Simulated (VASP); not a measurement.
# LuNiC2: the relaxed cell at several levels, part 7 of 8

How close do the usual functionals, with and without dispersion, come to the cell of LuNiC2? The start is a computed cell from the Materials Project.

VASP 6.6.1, plane waves and PAW; the level of theory is named at each step.

Still holding for the runs below: The data set Lu_3 holds the 4f electrons frozen in the core, so no f bands or f moments appear. This run allows spin, but its moments start at zero, where symmetry between the spins tends to hold them, although Ni can carry a moment. Its electron count is odd, so without a moment it is a metal by construction. The k-mesh is coarse for a metal.

So far. Step 8 (Relaxation with PBEsol): It ends at 11.12 Å³/atom, -2.1 % from the start, with 0.08 GPa left. The conventional cell has a = 3.399, b = 4.459 and c = 5.871 Å. Step 9 (Relaxation with r2SCAN): It ends at 11.37 Å³/atom, +0.1 % from the start, with 0.03 GPa left. The conventional cell has a = 3.443, b = 4.463 and c = 5.918 Å.

## Step 10: Relaxation with r2SCAN + rVV10

This step: r2SCAN with rVV10, zero-moment start, 4f electrons in the core; plane waves and PAW (Lu_3, Ni, C) (VASP 6.6.1).

LUSE_VDW switches on a nonlocal correlation term for dispersion.

INCAR reads:

```
SYSTEM = LuNiC2
PREC = Accurate
ENCUT = 560
EDIFF = 1E-06
NELM = 100
ISMEAR = -1
SIGMA = 0.05
LREAL = .FALSE.
ALGO = Normal
METAGGA = R2SCAN
LUSE_VDW = .TRUE.
IVDW_NL = 2
BPARAM = 11.95
CPARAM = 0.0093
LASPH = .TRUE.
NBANDS = 21
ISPIN = 2
MAGMOM = -0 -0 0 0
LMAXMIX = 4
LORBIT = 11
LWAVE = .FALSE.
LCHARG = .FALSE.
KPAR = 8
IBRION = 2
NSW = 60
ISIF = 3
EDIFFG = -0.01
```

POSCAR reads:

```
LuNiC2
1.0
    3.4477031900      0.0000000000      0.0000000000
    0.0000000000      2.2283648400      2.9569991500
    0.0000000000     -2.2283648400      2.9569991500
Lu Ni C
1 1 2
Direct
    0.0000000000      0.9982328700      0.9982328700
    0.5000000000      0.3889052300      0.3889052300
    0.5000000000      0.8530720600      0.5447908500
    0.5000000000      0.5447908500      0.8530720600
```

KPOINTS reads:

```
Automatic mesh
0
Gamma
7 6 6
0 0 0
```

Potentials, in the order of the species: Lu_3, Ni and C (PBE family, release 64).

Started as:

```sh
> mpirun -np 8 vasp_std
```

Log:

```text
[banner, memory and clock lines left out]
running    8 mpi-ranks, on    1 nodes
[...]
[... a notice as in an earlier step ...]

|                                                                             |
|               ----> ADVICE to this user running VASP <----                  |
|                                                                             |
|     You have switched on vdW-DFT.                                           |
|     This routine was written and supplied by Jiri Klimes. We recommend      |
|     that you carefully read and cite the following publications:            |
|       J. Klimes, D.R. Bowler, A. Michelides                                 |
|          J. Phys.: Cond Matt. 22 022201 (2010)                              |
|       J. Klimes, D.R. Bowler, A. Michelides                                 |
|          Phys. Rev. B. 83, 195131 (2011)                                    |
|     and references therein.                                                 |
[...]
Total rVV10 correction in eV:      0.5567607    30.8664564
Total rVV10 correction in eV:      0.5567607    30.8664564
Total rVV10 correction in eV:      0.5567607    30.8664564
Total rVV10 correction in eV:      0.5567607    30.8664564
Total rVV10 correction in eV:      0.5567607    30.8664564
Total rVV10 correction in eV:      0.5567607    30.8664564
Total rVV10 correction in eV:      0.5567607    30.8664564
   1 F= -.71185803E+02 E0= -.71182915E+02  d E =-.711858E+02  mag=    -0.0000
[... from here on, the cycles between the ionic steps are left out ...]
   2 F= -.71187467E+02 E0= -.71184661E+02  d E =-.166395E-02  mag=     0.0000
   3 F= -.71187612E+02 E0= -.71184790E+02  d E =-.180926E-02  mag=    -0.0000
   4 F= -.71187590E+02 E0= -.71184759E+02  d E =-.178677E-02  mag=     0.0000
   5 F= -.71187510E+02 E0= -.71184678E+02  d E =0.795891E-04  mag=    -0.0000
   6 F= -.71187907E+02 E0= -.71185081E+02  d E =-.317429E-03  mag=     0.0000
   7 F= -.71187905E+02 E0= -.71185079E+02  d E =-.315434E-03  mag=     0.0000
   8 F= -.71187997E+02 E0= -.71185171E+02  d E =-.916162E-04  mag=    -0.0000
   9 F= -.71188053E+02 E0= -.71185228E+02  d E =-.147584E-03  mag=    -0.0000
  10 F= -.71188053E+02 E0= -.71185228E+02  d E =-.147878E-03  mag=    -0.0000
[...]
reached required accuracy - stopping structural energy minimisation
```

Run time: 5.7 min. Hardware: 8 MPI ranks of AMD EPYC 9R45, shared host; peak memory 3 GiB; 44 min of CPU time.

Parts of OUTCAR (step 10):

```text
  Total       -0.0258338     -0.0335069     -0.0030804      0.0000000      0.0000000      0.0000000
  in kB       -0.9182174     -1.1909436     -0.1094881      0.0000000      0.0000000      0.0000000
  external PRESSURE =      -0.7395497 kB  Pullay stress =       0.0000000 kB

 POSITION                                       TOTAL-FORCE (eV/Angst)
 -----------------------------------------------------------------------------------
      0.00000      0.00000      5.89461         0.000000      0.000000      0.001218
      1.71229      0.00000      2.29707         0.000000      0.000000     -0.009597
      1.71229      0.68717      4.12748         0.000000     -0.000731      0.004190
      1.71229     -0.68717      4.12748         0.000000      0.000731      0.004190
 -----------------------------------------------------------------------------------
    total drift:                                0.000000      0.000000     -0.016242

  FREE ENERGIE OF THE ION-ELECTRON SYSTEM (eV)
  ---------------------------------------------------
  free  energy   TOTEN  =       -71.1880532721 eV

  energy  without entropy=      -71.1824034699  energy(sigma->0) =      -71.18522837

 magnetization (x)
# of ion       s       p       d       tot
------------------------------------------
    1        0.000   0.000  -0.000   0.000
    2       -0.000  -0.000  -0.000  -0.000
    3        0.000   0.000   0.000   0.000
    4        0.000   0.000   0.000   0.000
--------------------------------------------------
tot          0.000   0.000  -0.000  -0.000

[... 2 parts as in an earlier step ...]

[... 2 further parts left out ...]
[key lines of the parts left out:]
E-fermi :   7.0610
```

The steps of the relaxation:

```
step  energy less that of the first step (eV)  largest force (eV/Å)  pressure (GPa)  volume (Å³)
   1                                   0.0000                0.0055           -1.07        45.44
   2                                  -0.0017                0.0681            0.91        44.94
   3                                  -0.0018                0.0538            0.46        45.05
   4                                  -0.0018                0.0487            0.25        45.09
   5                                  -0.0017                0.2136           -0.19        45.06
   6                                  -0.0021                0.0813            0.03        45.08
   7                                  -0.0021                0.0669            0.04        45.08
   8                                  -0.0022                0.0455           -0.01        45.08
   9                                  -0.0022                0.0107            0.02        45.08
  10                                  -0.0022                0.0096           -0.07        45.08
```

```csv
"conventional cell, symmetrised",before,after,change
a (Å),3.448,3.425,-0.7 %
b (Å),4.457,4.458,+0.0 %
c (Å),5.914,5.905,-0.1 %
volume (Å³/atom),11.36,11.27,-0.8 %
```

Final coordinates:

```cif
data_structure
_symmetry_space_group_name_H-M 'P 1'
_symmetry_Int_Tables_number 1
_cell_length_a 3.4246
_cell_length_b 3.6995
_cell_length_c 3.6995
_cell_angle_alpha 74.096
_cell_angle_beta 90.000
_cell_angle_gamma 90.000
_cell_volume 45.08
loop_
_atom_site_label
_atom_site_type_symbol
_atom_site_fract_x
_atom_site_fract_y
_atom_site_fract_z
_atom_site_occupancy
Lu1 Lu 0.00000 0.99817 0.99817 1
Ni2 Ni 0.50000 0.38898 0.38898 1
C3 C 0.50000 0.85308 0.54478 1
C4 C 0.50000 0.54478 0.85308 1
```

It ends at 11.27 Å³/atom, -0.8 % from the start, with -0.07 GPa left. The conventional cell has a = 3.425, b = 4.458 and c = 5.905 Å. Against plain r2SCAN, the dispersion term moves a by -0.5 %, b by -0.1 % and c by -0.2 %.

## Step 11: Relaxation with optB88-vdW

This step: optB88-vdW, zero-moment start, 4f electrons in the core; plane waves and PAW (Lu_3, Ni, C) (VASP 6.6.1).

optB88-vdW pairs nonlocal correlation with a B88-type exchange refitted to the binding of molecular dimers.

INCAR, as its differences from that of step 10:

```diff
@@ -9,7 +9,7 @@
 ALGO = Normal
-METAGGA = R2SCAN
+GGA = BO
+AGGAC = 0
 LUSE_VDW = .TRUE.
-IVDW_NL = 2
-BPARAM = 11.95
-CPARAM = 0.0093
+PARAM1 = 0.1833333333
+PARAM2 = 0.22
 LASPH = .TRUE.
```

POSCAR is that of step 10.

KPOINTS is that of step 10.

Started as:

```sh
> mpirun -np 8 vasp_std
```

Log:

```text
[banner, memory and clock lines left out]
running    8 mpi-ranks, on    1 nodes
[...]
[... a notice as in an earlier step ...]

 [... a notice as in an earlier step ...]

 [... a notice as in an earlier step ...]

 LDA part: xc-table for (Slater+PW92), standard interpolation
 POSCAR, INCAR and KPOINTS ok, starting setup
[...]
entering main loop
       N       E                     dE             d eps       ncg     rms          rms(c)
DAV:   1     0.145655965342E+03    0.14566E+03   -0.12692E+04  6474   0.161E+03
DAV:   2    -0.155269371907E+02   -0.16118E+03   -0.15339E+03  7053   0.542E+02
DAV:   3    -0.276504173850E+02   -0.12123E+02   -0.11872E+02  7335   0.118E+02
DAV:   4    -0.279356574082E+02   -0.28524E+00   -0.28406E+00  6612   0.132E+01
[...]
DAV:  14    -0.221928313684E+02    0.13368E-04   -0.44064E-05  7096   0.768E-02    0.316E-02
DAV:  15    -0.221928281232E+02    0.32452E-05   -0.45596E-06  3552   0.285E-02    0.101E-02
DAV:  16    -0.221928280860E+02    0.37207E-07   -0.70431E-06  6881   0.234E-02
   1 F= -.22192828E+02 E0= -.22189446E+02  d E =-.221928E+02  mag=     0.0000
[... from here on, the cycles between the ionic steps are left out ...]
   2 F= -.22193887E+02 E0= -.22190355E+02  d E =-.105844E-02  mag=     0.0000
   3 F= -.22201772E+02 E0= -.22198292E+02  d E =-.894357E-02  mag=    -0.0000
   4 F= -.22201768E+02 E0= -.22198286E+02  d E =-.893981E-02  mag=    -0.0000
   5 F= -.22199531E+02 E0= -.22196017E+02  d E =0.223670E-02  mag=    -0.0000
   6 F= -.22202522E+02 E0= -.22199036E+02  d E =-.753648E-03  mag=     0.0000
   7 F= -.22202970E+02 E0= -.22199467E+02  d E =-.448100E-03  mag=     0.0000
   8 F= -.22202975E+02 E0= -.22199470E+02  d E =-.453091E-03  mag=    -0.0000
   9 F= -.22202962E+02 E0= -.22199453E+02  d E =-.440552E-03  mag=    -0.0000
  10 F= -.22202973E+02 E0= -.22199467E+02  d E =-.451912E-03  mag=     0.0000
  11 F= -.22203071E+02 E0= -.22199545E+02  d E =-.972251E-04  mag=     0.0000
  12 F= -.22203071E+02 E0= -.22199544E+02  d E =-.972557E-04  mag=     0.0000
  13 F= -.22203033E+02 E0= -.22199496E+02  d E =0.376582E-04  mag=     0.0000
  14 F= -.22203087E+02 E0= -.22199557E+02  d E =-.161980E-04  mag=     0.0000
[...]
reached required accuracy - stopping structural energy minimisation
```

It took 3.5 min on 8 MPI ranks; peak memory 3.5 GiB.

Parts of OUTCAR (step 11):

```text
  Total        0.0224332     -0.0077192      0.0075640      0.0000000      0.0000000      0.0000000
  in kB        0.7807318     -0.2686465      0.2632453      0.0000000      0.0000000      0.0000000
  external PRESSURE =       0.2584435 kB  Pullay stress =       0.0000000 kB

 POSITION                                       TOTAL-FORCE (eV/Angst)
 -----------------------------------------------------------------------------------
      0.00000      0.00000      5.96464         0.000000      0.000000      0.008844
      1.71886      0.00000      2.31353         0.000000      0.000000     -0.004527
      1.71886      0.68557      4.17148         0.000000      0.005023     -0.002158
      1.71886     -0.68557      4.17148         0.000000     -0.005023     -0.002158
 -----------------------------------------------------------------------------------
    total drift:                                0.000000     -0.000000     -0.000270

  FREE ENERGIE OF THE ION-ELECTRON SYSTEM (eV)
  ---------------------------------------------------
  free  energy   TOTEN  =       -22.2030869111 eV

  energy  without entropy=      -22.1960271816  energy(sigma->0) =      -22.19955705

 magnetization (x)
# of ion       s       p       d       tot
------------------------------------------
    1       -0.000  -0.000  -0.000  -0.000
    2        0.000   0.000   0.000   0.000
    3       -0.000   0.000   0.000   0.000
    4       -0.000   0.000   0.000   0.000
--------------------------------------------------
tot          0.000  -0.000  -0.000  -0.000

[... 2 parts as in an earlier step ...]

[... 2 further parts left out ...]
[key lines of the parts left out:]
E-fermi :   6.7821
```

It ends at 11.51 Å³/atom, +1.3 % from the start, with 0.03 GPa left. The conventional cell has a = 3.438, b = 4.488 and c = 5.968 Å.

## Step 12: Relaxation with SCAN

This step: SCAN, zero-moment start, 4f electrons in the core; plane waves and PAW (Lu_3, Ni, C) (VASP 6.6.1).

SCAN adds the kinetic-energy density; it is numerically more delicate than r2SCAN.

INCAR, as its differences from that of step 11:

```diff
@@ -9,7 +9,3 @@
 ALGO = Normal
-GGA = BO
-AGGAC = 0
-LUSE_VDW = .TRUE.
-PARAM1 = 0.1833333333
-PARAM2 = 0.22
+METAGGA = SCAN
 LASPH = .TRUE.
```

POSCAR is that of step 11.

KPOINTS is that of step 11.

Started as:

```sh
> mpirun -np 8 vasp_std
```

Log:

```text
[... set-up lines as in an earlier step ...]
 entering main loop
       N       E                     dE             d eps       ncg     rms          rms(c)
DAV:   1     0.732832911533E+02    0.73283E+02   -0.12908E+04  6249   0.166E+03
DAV:   2    -0.903997643392E+02   -0.16368E+03   -0.15609E+03  7035   0.544E+02
DAV:   3    -0.102573170947E+03   -0.12173E+02   -0.11912E+02  7173   0.124E+02
DAV:   4    -0.102879333093E+03   -0.30616E+00   -0.30454E+00  6652   0.140E+01
[...]
DAV:  17    -0.933414620275E+02   -0.15208E-05   -0.10873E-06  2952   0.156E-02    0.173E-03
DAV:  18    -0.933414609653E+02    0.10622E-05   -0.30761E-07  2447   0.117E-02    0.123E-03
DAV:  19    -0.933414604978E+02    0.46743E-06   -0.21357E-07  2434   0.878E-03
   1 F= -.93341460E+02 E0= -.93338614E+02  d E =-.933415E+02  mag=    -0.0000
[... from here on, the cycles between the ionic steps are left out ...]
   2 F= -.93330116E+02 E0= -.93327238E+02  d E =0.113449E-01  mag=    -0.0000
   3 F= -.93344666E+02 E0= -.93341820E+02  d E =-.320582E-02  mag=     0.0000
   4 F= -.93344644E+02 E0= -.93341798E+02  d E =-.318325E-02  mag=     0.0000
   5 F= -.93345797E+02 E0= -.93343012E+02  d E =-.115291E-02  mag=     0.0000
   6 F= -.93346020E+02 E0= -.93343222E+02  d E =-.137670E-02  mag=     0.0000
   7 F= -.93345958E+02 E0= -.93343149E+02  d E =-.131408E-02  mag=    -0.0000
   8 F= -.93346286E+02 E0= -.93343475E+02  d E =-.328153E-03  mag=     0.0000
   9 F= -.93346297E+02 E0= -.93343485E+02  d E =-.339284E-03  mag=     0.0000
  10 F= -.93346299E+02 E0= -.93343486E+02  d E =-.340718E-03  mag=     0.0000
  11 F= -.93346236E+02 E0= -.93343409E+02  d E =0.626368E-04  mag=     0.0000
  12 F= -.93346274E+02 E0= -.93343453E+02  d E =0.243836E-04  mag=    -0.0000
  13 F= -.93346230E+02 E0= -.93343392E+02  d E =0.444864E-04  mag=     0.0000
  14 F= -.93346256E+02 E0= -.93343425E+02  d E =0.184027E-04  mag=     0.0000
[...]
reached required accuracy - stopping structural energy minimisation
```

It took 5.7 min on 8 MPI ranks; peak memory 2.2 GiB.

Parts of OUTCAR (step 12):

```text
  Total        0.0074152     -0.0081315     -0.0055441      0.0000000      0.0000000      0.0000000
  in kB        0.2644413     -0.2899866     -0.1977161      0.0000000      0.0000000      0.0000000
  external PRESSURE =      -0.0744205 kB  Pullay stress =       0.0000000 kB

 POSITION                                       TOTAL-FORCE (eV/Angst)
 -----------------------------------------------------------------------------------
      0.00000      0.00000      5.90505         0.000000      0.000000      0.003897
      1.71214      0.00000      2.30231         0.000000      0.000000      0.001381
      1.71214      0.68404      4.13074         0.000000      0.004048     -0.002639
      1.71214     -0.68404      4.13074         0.000000     -0.004048     -0.002639
 -----------------------------------------------------------------------------------
    total drift:                                0.000000      0.000000      0.103535

  FREE ENERGIE OF THE ION-ELECTRON SYSTEM (eV)
  ---------------------------------------------------
  free  energy   TOTEN  =       -93.3462557558 eV

  energy  without entropy=      -93.3405948417  energy(sigma->0) =      -93.34342530

 magnetization (x)
# of ion       s       p       d       tot
------------------------------------------
    1        0.000   0.000   0.000   0.000
    2        0.000   0.000  -0.000   0.000
    3       -0.000  -0.000   0.000  -0.000
    4       -0.000  -0.000   0.000  -0.000
--------------------------------------------------
tot         -0.000   0.000   0.000   0.000

[... 2 parts as in an earlier step ...]

[... 2 further parts left out ...]
[key lines of the parts left out:]
E-fermi :   7.0250
```

It ends at 11.23 Å³/atom, -1.1 % from the start, with -0.01 GPa left. The conventional cell has a = 3.424, b = 4.437 and c = 5.913 Å.

## Step 13: Relaxation with r2SCAN + D4

This step: r2SCAN with D4, zero-moment start, 4f electrons in the core; plane waves and PAW (Lu_3, Ni, C) (VASP 6.6.1).

A dispersion term adds the long-range attraction that semilocal functionals lack. D4 lets the coefficients depend on atomic charges too.

INCAR, as its differences from that of step 12:

```diff
@@ -9,3 +9,8 @@
 ALGO = Normal
-METAGGA = SCAN
+METAGGA = R2SCAN
+IVDW = 13
+VDW_S6 = 1
+VDW_S8 = 0.6018749
+VDW_A1 = 0.51559235
+VDW_A2 = 5.77342911
 LASPH = .TRUE.
```

POSCAR is that of step 12.

KPOINTS is that of step 12.

Started as:

```sh
> mpirun -np 8 vasp_std
```

Log:

```text
[... set-up lines as in an earlier step ...]
 entering main loop
       N       E                     dE             d eps       ncg     rms          rms(c)
[... 17 cycles as in an earlier step ...]
   1 F= -.72147089E+02 E0= -.72144194E+02  d E =-.721471E+02  mag=    -0.0000
[... from here on, the cycles between the ionic steps are left out ...]
   2 F= -.72147881E+02 E0= -.72145085E+02  d E =-.791420E-03  mag=     0.0000
   3 F= -.72148794E+02 E0= -.72145960E+02  d E =-.170514E-02  mag=    -0.0000
   4 F= -.72148779E+02 E0= -.72145936E+02  d E =-.168949E-02  mag=     0.0000
   5 F= -.72148569E+02 E0= -.72145749E+02  d E =0.209855E-03  mag=     0.0000
   6 F= -.72149353E+02 E0= -.72146530E+02  d E =-.574486E-03  mag=     0.0000
   7 F= -.72149348E+02 E0= -.72146523E+02  d E =-.569714E-03  mag=    -0.0000
   8 F= -.72149528E+02 E0= -.72146708E+02  d E =-.179866E-03  mag=    -0.0000
   9 F= -.72149534E+02 E0= -.72146714E+02  d E =-.185951E-03  mag=     0.0000
[...]
reached required accuracy - stopping structural energy minimisation
```

Wall time 3.6 min (8 MPI ranks); peak memory 2.2 GiB.

OUTCAR, selected parts (step 13):

```text
  Edisp (eV):   -0.40749

  Total      -0.01251    -0.02261     0.01037     0.00000     0.00000     0.00000
  in kB      -0.44488    -0.80392     0.36891     0.00000     0.00000     0.00000
  external pressure =       -0.29 kB  Pullay stress =        0.00 kB

 POSITION                                       TOTAL-FORCE (eV/Angst)
 -----------------------------------------------------------------------------------
      0.00000      0.00000      5.89126         0.000000      0.000000     -0.002141
      1.71258      0.00000      2.29624         0.000000      0.000000     -0.009712
      1.71258      0.68669      4.12591         0.000000     -0.001736      0.005927
      1.71258     -0.68669      4.12591         0.000000      0.001736      0.005927
 -----------------------------------------------------------------------------------
    total drift:                                0.000000      0.000000     -0.016482

  FREE ENERGIE OF THE ION-ELECTRON SYSTEM (eV)
  ---------------------------------------------------
  free  energy   TOTEN  =       -72.1495343642 eV

  energy  without entropy=      -72.1438932404  energy(sigma->0) =      -72.14671380

 magnetization (x)
# of ion       s       p       d       tot
------------------------------------------
    1        0.000   0.000   0.000   0.000
    2       -0.000   0.000  -0.000  -0.000
    3        0.000  -0.000   0.000  -0.000
    4        0.000  -0.000   0.000  -0.000
--------------------------------------------------
tot         -0.000   0.000   0.000   0.000

[... 2 parts as in an earlier step ...]

[... 2 further parts left out ...]
[key lines of the parts left out:]
E-fermi :   7.0859
```

Dispersion corrections of this kind ignore metallic screening and tend to overbind metals.

It ends at 11.26 Å³/atom, -0.8 % from the start, with -0.03 GPa left. The conventional cell has a = 3.425, b = 4.457 and c = 5.903 Å. Against plain r2SCAN, the dispersion term moves a by -0.5 %, b by -0.1 % and c by -0.3 %.

(Continued in part 8 of 8.)

[Lines on the potential files, build, host, timing and source positions are cut from VASP's logs without a mark.]

[Logs are printed without paths, hosts, clocks, repeated set-up lines and the standing remarks that a program may print on its own settings, such as how far it seeks lower states.]

[Hosts, paths, dates, database ids (printed as entryN), source tags and the programs' standing remarks are cut or masked in the printed files.]

[A measured line is paired with the nearest computed mode of its activity, which favours agreement.]

[In band tables of VASP the shares of atoms and orbitals are scaled to a sum of 1 inside the atoms' spheres.]
